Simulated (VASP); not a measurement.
# G0W0 gap of CdTe against strain, part 3 of 4

Wanted: the deformation potential of the gap of CdTe, from G0W0. The cell is of the zinc-blende type, one of the forms listed for this formula. The start is a cell from a database of measured crystal structures.

VASP 6.6.1, plane waves and PAW; the level of theory is named at each step.

So far, quasiparticle gap on the mesh (eV): step 4 (G0W0) 1.90. Also gap on the k-mesh (eV): step 3 (empty bands) 1.37; step 5 (ground state of a strained cell, scale 0.94) 1.57.

The database entry behind the starting cell differs from later determinations by our own check (an axis about 1.1 % short against later determinations), so it need not match the best structure at ambient conditions.

### Step 7. G0W0, scale 0.94

This step: G0W0 on r2SCAN; plane waves and PAW (Te_GW, Cd_GW) (VASP 6.6.1).

G0W0 on the strained cell, with unchanged settings.

Contents of INCAR:

```
SYSTEM = CdTe
PREC = Accurate
ENCUT = 300
ISMEAR = 0
SIGMA = 0.01
LREAL = .FALSE.
METAGGA = R2SCAN
LASPH = .TRUE.
NBANDS = 280
ALGO = EVGW0
NELMGW = 1
ENCUTGW = 150
NOMEGA = 48
PRECFOCK = Fast
NBANDSGW = 24
LWAVE = .FALSE.
LCHARG = .FALSE.
```

Contents of POSCAR:

```
CdTe
1.0
    0.0000000000      3.1395734784      3.1395734784
    3.1395734784      0.0000000000      3.1395734784
    3.1395734784      3.1395734784      0.0000000000
Te Cd
1 1
Direct
    0.7500000000      0.7500000000      0.7500000000
    0.0000000000      0.0000000000      0.0000000000
```

Contents of KPOINTS:

```
Automatic mesh
0
Gamma
6 6 6
0 0 0
```

PAW data sets: Te_GW and Cd_GW (PBE family, release 64).

The run is started by

```
$ mpirun -np 8 vasp_std
```

What it wrote:

```text
[banner, memory and clock lines left out]
running    8 mpi-ranks, on    1 nodes
[...]
[... a notice as in an earlier step ...]

 [... a notice as in an earlier step ...]

 [... a notice as in an earlier step ...]

 LDA part: xc-table for (None), standard interpolation
 found WAVECAR, reading the header
 POSCAR, INCAR and KPOINTS ok, starting setup
[...]
reading WAVECAR
 the WAVECAR file was read successfully
 initial charge from wavefunction
 available memory per node:     90.47 GB, setting MAXMEM to     92638

 The Fermi energy was updated, please check that it is located mid-gap
 values below the HOMO (VB) or above the LUMO (CB) will cause erroneous energies
 E-fermi :   4.8853

 calculate exact exchange contribution
 the WAVEDER file was read successfully
energies w=
    0.000    0.000    0.498    0.000    0.995    0.000    1.487    0.000
    1.974    0.000    2.453    0.000    2.925    0.000    3.388    0.000
    3.843    0.000    4.289    0.000    4.727    0.000    5.158    0.000
[...]
total number of BLAS operations      15077.07 Gflops
NQ=  12   -0.3333    0.3333    0.0000,
|.........|.........|.........|.........|.........|.........|.........|.........
 performed      31024000 updates of chi_q(r,r)
 total number of BLAS operations      16601.89 Gflops
NQ=  13    0.5000    0.5000    0.0000,
|.........|.........|.........|.........|.........|.........|.........|.........
 performed      32695000 updates of chi_q(r,r)
 total number of BLAS operations      17464.80 Gflops
NQ=  14    0.5000    0.3333    0.1667,
|.........|.........|.........|.........|.........|.........|.........|.........
 performed      36436000 updates of chi_q(r,r)
 total number of BLAS operations      19488.28 Gflops
NQ=  15   -0.3333    0.3333    0.1667,
|.........|.........|.........|.........|.........|.........|.........|.........
 performed      39962000 updates of chi_q(r,r)
 total number of BLAS operations      21366.24 Gflops
NQ=  16   -0.3333    0.5000    0.1667,
|.........|.........|.........|.........|.........|.........|.........|.........
 performed      42883000 updates of chi_q(r,r)
 total number of BLAS operations      22922.14 Gflops
 resolving degeneracies of screened two electron integrals

 calculate QP shifts <psi_nk| G(iteration)W_0 |psi_nk>: iteration 1
 entering main loop
```

Wall time 18 min (8 MPI ranks of AMD EPYC 7R43, shared host); peak memory 3 GiB; 2.4 h of CPU time.

OUTCAR, selected parts (step 7):

```text
 QP shifts <psi_nk| G(iteration)W_0 |psi_nk>: iteration 1
 for sc-GW calculations column KS-energies equals QP-energies in previous step
 and V_xc(KS)=  KS-energies - (<T + V_ion + V_H > + <T+V_H+V_ion>^1  + <V_x>^1)
 k-point   1 :       0.0000    0.0000    0.0000
  band No.  KS-energies  QP-energies   sigma(KS)   V_xc(KS)     V^pw_x(r,r')   Z            occupation Imag(sigma)
    ...
      6      -4.4459      -5.9430     -18.2356     -16.1565     -23.2578       0.7201       2.0000       0.1830
      7       4.1001       3.5512     -12.5602     -11.8588     -13.5475       0.7826       2.0000       0.0019
      8       4.1001       3.5512     -12.5602     -11.8588     -13.5475       0.7826       2.0000       0.0019
      9       4.1001       3.5512     -12.5602     -11.8588     -13.5475       0.7826       2.0000       0.0019
     10       5.6705       5.6884      -9.3695      -9.3920      -5.6361       0.7982       0.0000      -0.0562
     11       9.0433       9.1034      -8.9304      -9.0071      -4.9295       0.7841       0.0000      -0.0700
     12       9.0433       9.1034      -8.9304      -9.0071      -4.9295       0.7841       0.0000      -0.0700
     13       9.0433       9.1034      -8.9304      -9.0071      -4.9295       0.7841       0.0000      -0.0700
    ...

[... 2 parts as in an earlier step ...]

[... 1 further part left out ...]
[key lines of the parts left out:]
E-fermi :   4.8853
```

The gap is now 2.137 eV, +232 meV against the unstrained cell. Spin-orbit coupling is left out.

### Step 8. Ground state of a strained cell, scale 0.97

This step: r2SCAN; plane waves and PAW (Te_GW, Cd_GW) (VASP 6.6.1).

The volume is scaled by 0.97, at the same cutoff, mesh and band count, and the chain is run again.

Contents of INCAR:

```
SYSTEM = CdTe
PREC = Accurate
ENCUT = 300
EDIFF = 1E-08
NELM = 100
ISMEAR = 0
SIGMA = 0.01
LREAL = .FALSE.
ALGO = Normal
METAGGA = R2SCAN
LASPH = .TRUE.
NBANDS = 15
LORBIT = 11
LWAVE = .TRUE.
LCHARG = .FALSE.
KPAR = 8
```

Contents of POSCAR:

```
CdTe
1.0
    0.0000000000      3.1726240491      3.1726240491
    3.1726240491      0.0000000000      3.1726240491
    3.1726240491      3.1726240491      0.0000000000
Te Cd
1 1
Direct
    0.7500000000      0.7500000000      0.7500000000
    0.0000000000      0.0000000000      0.0000000000
```

KPOINTS is that of step 7.

The run is started by

```
$ mpirun -np 8 vasp_std
```

What it wrote:

```text
[... set-up lines as in an earlier step ...]
 entering main loop
       N       E                     dE             d eps       ncg     rms          rms(c)
DAV:   1     0.130048488059E+02    0.13005E+02   -0.67412E+03   600   0.722E+02
DAV:   2    -0.482705678034E+02   -0.61275E+02   -0.58683E+02   690   0.210E+02
DAV:   3    -0.503868819151E+02   -0.21163E+01   -0.21106E+01   602   0.394E+01
DAV:   4    -0.504983300226E+02   -0.11145E+00   -0.11142E+00   797   0.993E+00
[...]
DAV:  14    -0.465900975723E+02   -0.14759E-06   -0.19599E-07   754   0.352E-03    0.736E-04
DAV:  15    -0.465900977858E+02   -0.21347E-06   -0.29744E-08   601   0.132E-03    0.284E-04
DAV:  16    -0.465900977819E+02    0.38549E-08   -0.41919E-09   457   0.760E-04
   1 F= -.46590098E+02 E0= -.46590098E+02  d E =-.389125E-45
 writing wavefunctions
```

The job ended after 35 s (8 MPI ranks; peak memory 1.1 GiB).

From OUTCAR (step 8):

```text
  Total        1.9097561      1.9097561      1.9097561     -0.0000000     -0.0000000      0.0000000
  in kB       47.9074070     47.9074070     47.9074070     -0.0000000     -0.0000000      0.0000000
  external PRESSURE =      47.9074070 kB  Pullay stress =       0.0000000 kB

 POSITION                                       TOTAL-FORCE (eV/Angst)
 -----------------------------------------------------------------------------------
      4.75894      4.75894      4.75894        -0.000000     -0.000000     -0.000000
      0.00000      0.00000      0.00000         0.000000      0.000000      0.000000
 -----------------------------------------------------------------------------------
    total drift:                               -0.000011     -0.000011     -0.000011

  FREE ENERGIE OF THE ION-ELECTRON SYSTEM (eV)
  ---------------------------------------------------
  free  energy   TOTEN  =       -46.5900977819 eV

  energy  without entropy=      -46.5900977819  energy(sigma->0) =      -46.59009778

[... 1 part as in an earlier step ...]

[... 2 further parts left out ...]
[key lines of the parts left out:]
E-fermi :   3.8429
```

The run ends at a pressure of 4.79 GPa.

### Step 9. Empty bands, scale 0.97

The empty bands are made again, for the run that follows.

Contents of INCAR:

```
SYSTEM = CdTe
PREC = Accurate
ENCUT = 300
ISMEAR = 0
SIGMA = 0.01
LREAL = .FALSE.
METAGGA = R2SCAN
LASPH = .TRUE.
NBANDS = 280
ALGO = Exact
NELM = 1
LWAVE = .TRUE.
LCHARG = .FALSE.
LOPTICS = .TRUE.
NEDOS = 1000
CSHIFT = 0.1
```

POSCAR is that of step 8.

KPOINTS is that of step 8.

The run is started by

```
$ mpirun -np 8 vasp_std
```

What it wrote:

```text
[... set-up lines as in an earlier step ...]
 entering main loop
       N       E                     dE             d eps       ncg     rms          rms(c)
DIA:   1    -0.465900977671E+02   -0.46590E+02    0.00000E+00     0   0.000E+00
   1 F= -.46590098E+02 E0= -.46590098E+02  d E =-.274790E-18
 writing wavefunctions
 optical routines
 imaginary and real dielectric function
 direction            1
 direction            2
 direction            3
```

Wall time 47 s (8 MPI ranks); peak memory 1 GiB.

OUTCAR, selected parts (step 9):

```text
  Total        1.9094264      1.9094264      1.9094264      0.0000000      0.0000000     -0.0000000
  in kB       47.8991362     47.8991362     47.8991362      0.0000000      0.0000000     -0.0000000
  external PRESSURE =      47.8991362 kB  Pullay stress =       0.0000000 kB

 POSITION                                       TOTAL-FORCE (eV/Angst)
 -----------------------------------------------------------------------------------
      4.75894      4.75894      4.75894        -0.000000      0.000000      0.000000
      0.00000      0.00000      0.00000         0.000000     -0.000000     -0.000000
 -----------------------------------------------------------------------------------
    total drift:                               -0.000011     -0.000011     -0.000011

  FREE ENERGIE OF THE ION-ELECTRON SYSTEM (eV)
  ---------------------------------------------------
  free  energy   TOTEN  =       -46.5900977671 eV

  energy  without entropy=      -46.5900977671  energy(sigma->0) =      -46.59009777

[... 2 parts as in an earlier step ...]

[... 1 further part left out ...]
[key lines of the parts left out:]
E-fermi :   3.8031
```

### Step 10. G0W0, scale 0.97

This step: G0W0 on r2SCAN; plane waves and PAW (Te_GW, Cd_GW) (VASP 6.6.1).

Contents of INCAR:

```
SYSTEM = CdTe
PREC = Accurate
ENCUT = 300
ISMEAR = 0
SIGMA = 0.01
LREAL = .FALSE.
METAGGA = R2SCAN
LASPH = .TRUE.
NBANDS = 280
ALGO = EVGW0
NELMGW = 1
ENCUTGW = 150
NOMEGA = 48
PRECFOCK = Fast
NBANDSGW = 24
LWAVE = .FALSE.
LCHARG = .FALSE.
```

POSCAR is that of step 9.

KPOINTS is that of step 9.

The run is started by

```
$ mpirun -np 8 vasp_std
```

What it wrote:

```text
[banner, memory and clock lines left out]
running    8 mpi-ranks, on    1 nodes
[...]
[... a notice as in an earlier step ...]

 [... a notice as in an earlier step ...]

 [... a notice as in an earlier step ...]

 LDA part: xc-table for (None), standard interpolation
 found WAVECAR, reading the header
 POSCAR, INCAR and KPOINTS ok, starting setup
[...]
reading WAVECAR
 the WAVECAR file was read successfully
 initial charge from wavefunction
 available memory per node:     91.84 GB, setting MAXMEM to     94039

 The Fermi energy was updated, please check that it is located mid-gap
 values below the HOMO (VB) or above the LUMO (CB) will cause erroneous energies
 E-fermi :   4.4787

 calculate exact exchange contribution
 the WAVEDER file was read successfully
energies w=
    0.000    0.000    0.489    0.000    0.976    0.000    1.459    0.000
    1.936    0.000    2.406    0.000    2.869    0.000    3.323    0.000
    3.769    0.000    4.206    0.000    4.636    0.000    5.059    0.000
[...]
total number of BLAS operations      16308.47 Gflops
NQ=  12   -0.3333    0.3333    0.0000,
|.........|.........|.........|.........|.........|.........|.........|.........
 performed      31024000 updates of chi_q(r,r)
 total number of BLAS operations      17979.59 Gflops
NQ=  13    0.5000    0.5000    0.0000,
|.........|.........|.........|.........|.........|.........|.........|.........
 performed      32695000 updates of chi_q(r,r)
 total number of BLAS operations      18842.50 Gflops
NQ=  14    0.5000    0.3333    0.1667,
|.........|.........|.........|.........|.........|.........|.........|.........
 performed      36436000 updates of chi_q(r,r)
 total number of BLAS operations      20865.98 Gflops
NQ=  15   -0.3333    0.3333    0.1667,
|.........|.........|.........|.........|.........|.........|.........|.........
 performed      39962000 updates of chi_q(r,r)
 total number of BLAS operations      22802.63 Gflops
NQ=  16   -0.3333    0.5000    0.1667,
|.........|.........|.........|.........|.........|.........|.........|.........
 performed      42883000 updates of chi_q(r,r)
 total number of BLAS operations      24456.51 Gflops
 resolving degeneracies of screened two electron integrals

 calculate QP shifts <psi_nk| G(iteration)W_0 |psi_nk>: iteration 1
 entering main loop
```

Run time: 18 min. Hardware: 8 MPI ranks; peak memory 3.1 GiB; 2.4 h of CPU time.

Parts of OUTCAR (step 10):

```text
 QP shifts <psi_nk| G(iteration)W_0 |psi_nk>: iteration 1
 for sc-GW calculations column KS-energies equals QP-energies in previous step
 and V_xc(KS)=  KS-energies - (<T + V_ion + V_H > + <T+V_H+V_ion>^1  + <V_x>^1)
 k-point   1 :       0.0000    0.0000    0.0000
  band No.  KS-energies  QP-energies   sigma(KS)   V_xc(KS)     V^pw_x(r,r')   Z            occupation Imag(sigma)
    ...
      6      -4.6904      -6.1848     -18.2398     -16.1542     -23.2585       0.7165       2.0000       0.1714
      7       3.7454       3.2033     -12.4629     -11.7668     -13.4575       0.7788       2.0000      -0.0013
      8       3.7454       3.2033     -12.4629     -11.7668     -13.4575       0.7788       2.0000      -0.0013
      9       3.7454       3.2033     -12.4629     -11.7668     -13.4575       0.7788       2.0000      -0.0013
     10       5.2120       5.2241      -9.3493      -9.3644      -5.6700       0.7958       0.0000      -0.0645
     11       8.7238       8.7805      -8.8285      -8.9011      -4.8342       0.7807       0.0000      -0.0742
     12       8.7238       8.7805      -8.8285      -8.9011      -4.8342       0.7807       0.0000      -0.0742
     13       8.7238       8.7805      -8.8285      -8.9011      -4.8342       0.7807       0.0000      -0.0742
    ...

[... 2 parts as in an earlier step ...]

[... 1 further part left out ...]
[key lines of the parts left out:]
E-fermi :   4.4787
```

The gap is now 2.021 eV, +116 meV against the unstrained cell. Spin-orbit coupling is left out.

### Step 11. Ground state of a strained cell, scale 1.03

This step: r2SCAN; plane waves and PAW (Te_GW, Cd_GW) (VASP 6.6.1).

The volume is scaled by 1.03, at the same cutoff, mesh and band count, and the chain is run again.

Contents of INCAR:

```
SYSTEM = CdTe
PREC = Accurate
ENCUT = 300
EDIFF = 1E-08
NELM = 100
ISMEAR = 0
SIGMA = 0.01
LREAL = .FALSE.
ALGO = Normal
METAGGA = R2SCAN
LASPH = .TRUE.
NBANDS = 15
LORBIT = 11
LWAVE = .TRUE.
LCHARG = .FALSE.
KPAR = 8
```

Contents of POSCAR:

```
CdTe
1.0
    0.0000000000      3.2367347371      3.2367347371
    3.2367347371      0.0000000000      3.2367347371
    3.2367347371      3.2367347371      0.0000000000
Te Cd
1 1
Direct
    0.7500000000      0.7500000000      0.7500000000
    0.0000000000      0.0000000000      0.0000000000
```

KPOINTS is that of step 10.

The run is started by

```
$ mpirun -np 8 vasp_std
```

What it wrote:

```text
[... set-up lines as in an earlier step ...]
 entering main loop
       N       E                     dE             d eps       ncg     rms          rms(c)
DAV:   1     0.128930930701E+02    0.12893E+02   -0.65947E+03   600   0.723E+02
DAV:   2    -0.483383189662E+02   -0.61231E+02   -0.59651E+02   676   0.212E+02
DAV:   3    -0.504835758423E+02   -0.21453E+01   -0.21397E+01   637   0.399E+01
DAV:   4    -0.505880844825E+02   -0.10451E+00   -0.10449E+00   761   0.973E+00
[...]
DAV:  16    -0.466680584425E+02    0.55320E-07   -0.21081E-08   458   0.167E-03    0.852E-05
DAV:  17    -0.466680584282E+02    0.14315E-07   -0.13374E-09   394   0.437E-04    0.279E-05
DAV:  18    -0.466680584302E+02   -0.19959E-08   -0.44814E-10   331   0.249E-04
   1 F= -.46668058E+02 E0= -.46668058E+02  d E =-.904416E-23
 writing wavefunctions
```

It took 40 s on 8 MPI ranks; peak memory 1.2 GiB.

Parts of OUTCAR (step 11):

```text
  Total        0.6410828      0.6410828      0.6410828      0.0000000      0.0000000      0.0000000
  in kB       15.1451440     15.1451440     15.1451440      0.0000000      0.0000000      0.0000000
  external PRESSURE =      15.1451440 kB  Pullay stress =       0.0000000 kB

 POSITION                                       TOTAL-FORCE (eV/Angst)
 -----------------------------------------------------------------------------------
      4.85510      4.85510      4.85510         0.000000      0.000000      0.000000
      0.00000      0.00000      0.00000        -0.000000     -0.000000     -0.000000
 -----------------------------------------------------------------------------------
    total drift:                               -0.000014     -0.000014     -0.000014

  FREE ENERGIE OF THE ION-ELECTRON SYSTEM (eV)
  ---------------------------------------------------
  free  energy   TOTEN  =       -46.6680584302 eV

  energy  without entropy=      -46.6680584302  energy(sigma->0) =      -46.66805843

[... 1 part as in an earlier step ...]

[... 2 further parts left out ...]
[key lines of the parts left out:]
E-fermi :   3.1729
```

The run ends at a pressure of 1.51 GPa.

### Step 12. Empty bands, scale 1.03

The empty bands are made again, for the run that follows.

Contents of INCAR:

```
SYSTEM = CdTe
PREC = Accurate
ENCUT = 300
ISMEAR = 0
SIGMA = 0.01
LREAL = .FALSE.
METAGGA = R2SCAN
LASPH = .TRUE.
NBANDS = 280
ALGO = Exact
NELM = 1
LWAVE = .TRUE.
LCHARG = .FALSE.
LOPTICS = .TRUE.
NEDOS = 1000
CSHIFT = 0.1
```

POSCAR is that of step 11.

KPOINTS is that of step 11.

The run is started by

```
$ mpirun -np 8 vasp_std
```

What it wrote:

```text
[... set-up lines as in an earlier step ...]
 entering main loop
       N       E                     dE             d eps       ncg     rms          rms(c)
DIA:   1    -0.466680584348E+02   -0.46668E+02    0.00000E+00     0   0.000E+00
   1 F= -.46668058E+02 E0= -.46668058E+02  d E =-.249419E-78
 writing wavefunctions
 optical routines
 imaginary and real dielectric function
 direction            1
 direction            2
 direction            3
```

The job ended after 41 s (8 MPI ranks; peak memory 1 GiB).

Parts of OUTCAR (step 12):

```text
  Total        0.6408597      0.6408597      0.6408597      0.0000000      0.0000000      0.0000000
  in kB       15.1398724     15.1398724     15.1398724      0.0000000      0.0000000      0.0000000
  external PRESSURE =      15.1398724 kB  Pullay stress =       0.0000000 kB

  FREE ENERGIE OF THE ION-ELECTRON SYSTEM (eV)
  ---------------------------------------------------
  free  energy   TOTEN  =       -46.6680584348 eV

  energy  without entropy=      -46.6680584348  energy(sigma->0) =      -46.66805843

[... 3 parts as in an earlier step ...]

[... 1 further part left out ...]
[key lines of the parts left out:]
E-fermi :   3.2379
```

[end of part 3 of 4]

[Lines on the potential files, build, host, timing and source positions are cut from VASP's logs without a mark.]

[Logs are printed without paths, hosts, clocks, repeated set-up lines and the standing remarks that a program may print on its own settings, such as how far it seeks lower states.]

[Hosts, paths, dates, database ids (printed as entryN), source tags and the programs' standing remarks are cut or masked in the printed files.]

[Pressures printed for these runs are not shown converged in the cutoff: they can be off by several GPa and have the wrong sign.]

[In band tables of VASP the shares of atoms and orbitals are scaled to a sum of 1 inside the atoms' spheres.]
